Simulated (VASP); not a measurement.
# BN, cohesive energy: which settings are enough?

BN, F-43m (no. 216), 2 atoms in the cell. PBE; PAW potentials N, B (PBE set). VASP 6.6.1.

Wanted: cohesive energy within 0.01 eV/atom.

Starting geometry: cell relaxed first with the same functional.

The series start from Cutoff ENCUT (eV): 525; box of the atom (Å): 12; SIGMA of the atom: 0.002; k spacing (1/Å): 0.3; SIGMA of the crystal: 0.05; PREC: Accurate; LASPH: .TRUE.. Each series keeps the choices made before it, and each single choice may use up half of a tolerance. Times cover all steps of a run.

## Cutoff ENCUT (eV)

| Cutoff ENCUT (eV) | Cohesive energy (eV/atom) | Time (s) |
|---|---|---|
| 400 | 6.937 | 43 |
| 460 | 6.934 | 53 |
| 525 | 6.932 | 66 |
| 725 (reference) | 6.935 | 110 |

## Box of the atom (Å)

| Box of the atom (Å) | Cohesive energy (eV/atom) | Time (s) |
|---|---|---|
| 8 | 6.937 | 13 |
| 10 | 6.936 | 22 |
| 12 | 6.937 | 43 |
| 15 (reference) | 6.936 | 75 |

## SIGMA of the atom

| SIGMA of the atom | Cohesive energy (eV/atom) | Time (s) |
|---|---|---|
| 0.1 | 6.937 | 18 |
| 0.05 | 6.937 | 37 |
| 0.01 | 6.937 | 14 |
| 0.002 (reference) | 6.937 | 13 |

These runs use the 11 × 11 × 11 mesh.

## k spacing (1/Å)

| k spacing (1/Å) | Cohesive energy (eV/atom) | Time (s) |
|---|---|---|
| 0.55 | 6.935 | 18 |
| 0.4 | 6.938 | 18 |
| 0.3 | 6.937 | 18 |
| 0.2 (reference) | 6.937 | 19 |

## SIGMA of the crystal

| SIGMA of the crystal | Cohesive energy (eV/atom) | Time (s) |
|---|---|---|
| 0.2 | 6.935 | 18 |
| 0.1 | 6.935 | 18 |
| 0.05 | 6.935 | 18 |
| 0.01 (reference) | 6.935 | 18 |

These runs use the 6 × 6 × 6 mesh.

## PREC

| PREC | Cohesive energy (eV/atom) | Time (s) |
|---|---|---|
| Accurate | 6.935 | 18 |
| Normal | 6.935 | 9.0 |

## LASPH

| LASPH | Cohesive energy (eV/atom) | Time (s) |
|---|---|---|
| .TRUE. | 6.935 | 9.0 |
| .FALSE. | 6.933 | 17 |

## Question

The rows run from the loosest to the tightest (no order: PREC, LASPH). For each series: choose the loosest value from which every tighter one stays within half of the tolerance; where there is no order, keep the first row unless others stay within half of the tolerance and take at least 30 % less time, and then take the fastest.

## Answer

- Cutoff ENCUT (eV): 400
- box of the atom (Å): 8
- SIGMA of the atom: 0.1
- k spacing (1/Å): 0.55
- SIGMA of the crystal: 0.2
- PREC: Normal
- LASPH: .TRUE.

## All choices together

| Input | Cohesive energy (eV/atom) | Time (s) |
|---|---|---|
| program defaults with spin kept, atom in an 8 A box (naive) | 7.014 | 3.7 |
| chosen settings | 6.935 | 9.0 |
| reference settings throughout | 6.935 | 210 |

The tolerance is met.

## The input

INCAR.step1:
```
ALGO = All
EDIFF = 1E-6
ENCUT = 400
GGA = PE
ISEARCH = 1
ISMEAR = 0
ISPIN = 2
ISYM = 0
LASPH = True
LCHARG = False
LMAXMIX = 4
LREAL = False
LWAVE = False
MAGMOM = 3
NBANDS = 8
NELM = 300
PREC = Normal
SIGMA = 0.1
```

INCAR.step2, as INCAR.step1 but for:
```
- MAGMOM = 3
+ MAGMOM = 1
```

INCAR.step3:
```
ALGO = Normal
EDIFF = 1E-6
ENCUT = 400
GGA = PE
ISMEAR = 0
KPAR = 4
LASPH = True
LCHARG = False
LREAL = False
LWAVE = False
NELM = 120
PREC = Normal
SIGMA = 0.2
```

KPOINTS.step1:
```
Automatic mesh
0
Gamma
  1 1 1
  0 0 0
```

KPOINTS.step3:
```
Automatic mesh
0
Gamma
  6 6 6
  0 0 0
```

POSCAR.step1:
```
N
1.0
    8.0000000000      0.0000000000      0.0000000000
    0.0000000000      8.4000000000      0.0000000000
    0.0000000000      0.0000000000      8.8000000000
N
1
Direct
    0.5000000000      0.5000000000      0.5000000000
```

POSCAR.step2:
```
B
1.0
    8.0000000000      0.0000000000      0.0000000000
    0.0000000000      8.4000000000      0.0000000000
    0.0000000000      0.0000000000      8.8000000000
B
1
Direct
    0.5000000000      0.5000000000      0.5000000000
```

POSCAR.step3:
```
BN
1.0
    2.5629275042      0.0000000000      0.0000000000
    1.2814637521      2.2195603267      0.0000000000
    1.2814637521      0.7398534422      2.0926215443
N B
1 1
Direct
    0.2500000000      0.2500000000      0.2500000000
    0.0000000000      0.0000000000      0.0000000000
```

Commands (each step's output is kept before the next begins):
```
cat potpaw_PBE.64/N/POTCAR > POTCAR
cp INCAR.step1 INCAR
cp KPOINTS.step1 KPOINTS
cp POSCAR.step1 POSCAR
mpirun -np 4 vasp_gam > vasp.out
cat potpaw_PBE.64/B/POTCAR > POTCAR
rm WAVECAR CHG
cp INCAR.step2 INCAR
cp POSCAR.step2 POSCAR
mpirun -np 4 vasp_gam > vasp.out
cat potpaw_PBE.64/N/POTCAR potpaw_PBE.64/B/POTCAR > POTCAR
rm WAVECAR CHG
cp INCAR.step3 INCAR
cp KPOINTS.step3 KPOINTS
cp POSCAR.step3 POSCAR
mpirun -np 4 vasp_std > vasp.out
```

Limits: Cutoff errors partly cancel between the atoms and the whole.

The chosen input took VASP 6.6.1 9.0 s on 4 cores (AMD EPYC 9R45 (Zen 5)), a shared host.

## An input that fails: box of the atom far too small (3.5 A)

It runs to its end, but against the unchanged starting input it is off by 0.567 eV/atom in the cohesive energy.

Box of the free atom (Å): 12 becomes 3.5.

Changes against the starting input:
```
(POSCAR.step1)
-   12.0000000000      0.0000000000      0.0000000000
-    0.0000000000     12.4000000000      0.0000000000
-    0.0000000000      0.0000000000     12.8000000000
+    3.5000000000      0.0000000000      0.0000000000
+    0.0000000000      3.9000000000      0.0000000000
+    0.0000000000      0.0000000000      4.3000000000
(POSCAR.step2)
-   12.0000000000      0.0000000000      0.0000000000
-    0.0000000000     12.4000000000      0.0000000000
-    0.0000000000      0.0000000000     12.8000000000
+    3.5000000000      0.0000000000      0.0000000000
+    0.0000000000      3.9000000000      0.0000000000
+    0.0000000000      0.0000000000      4.3000000000
```
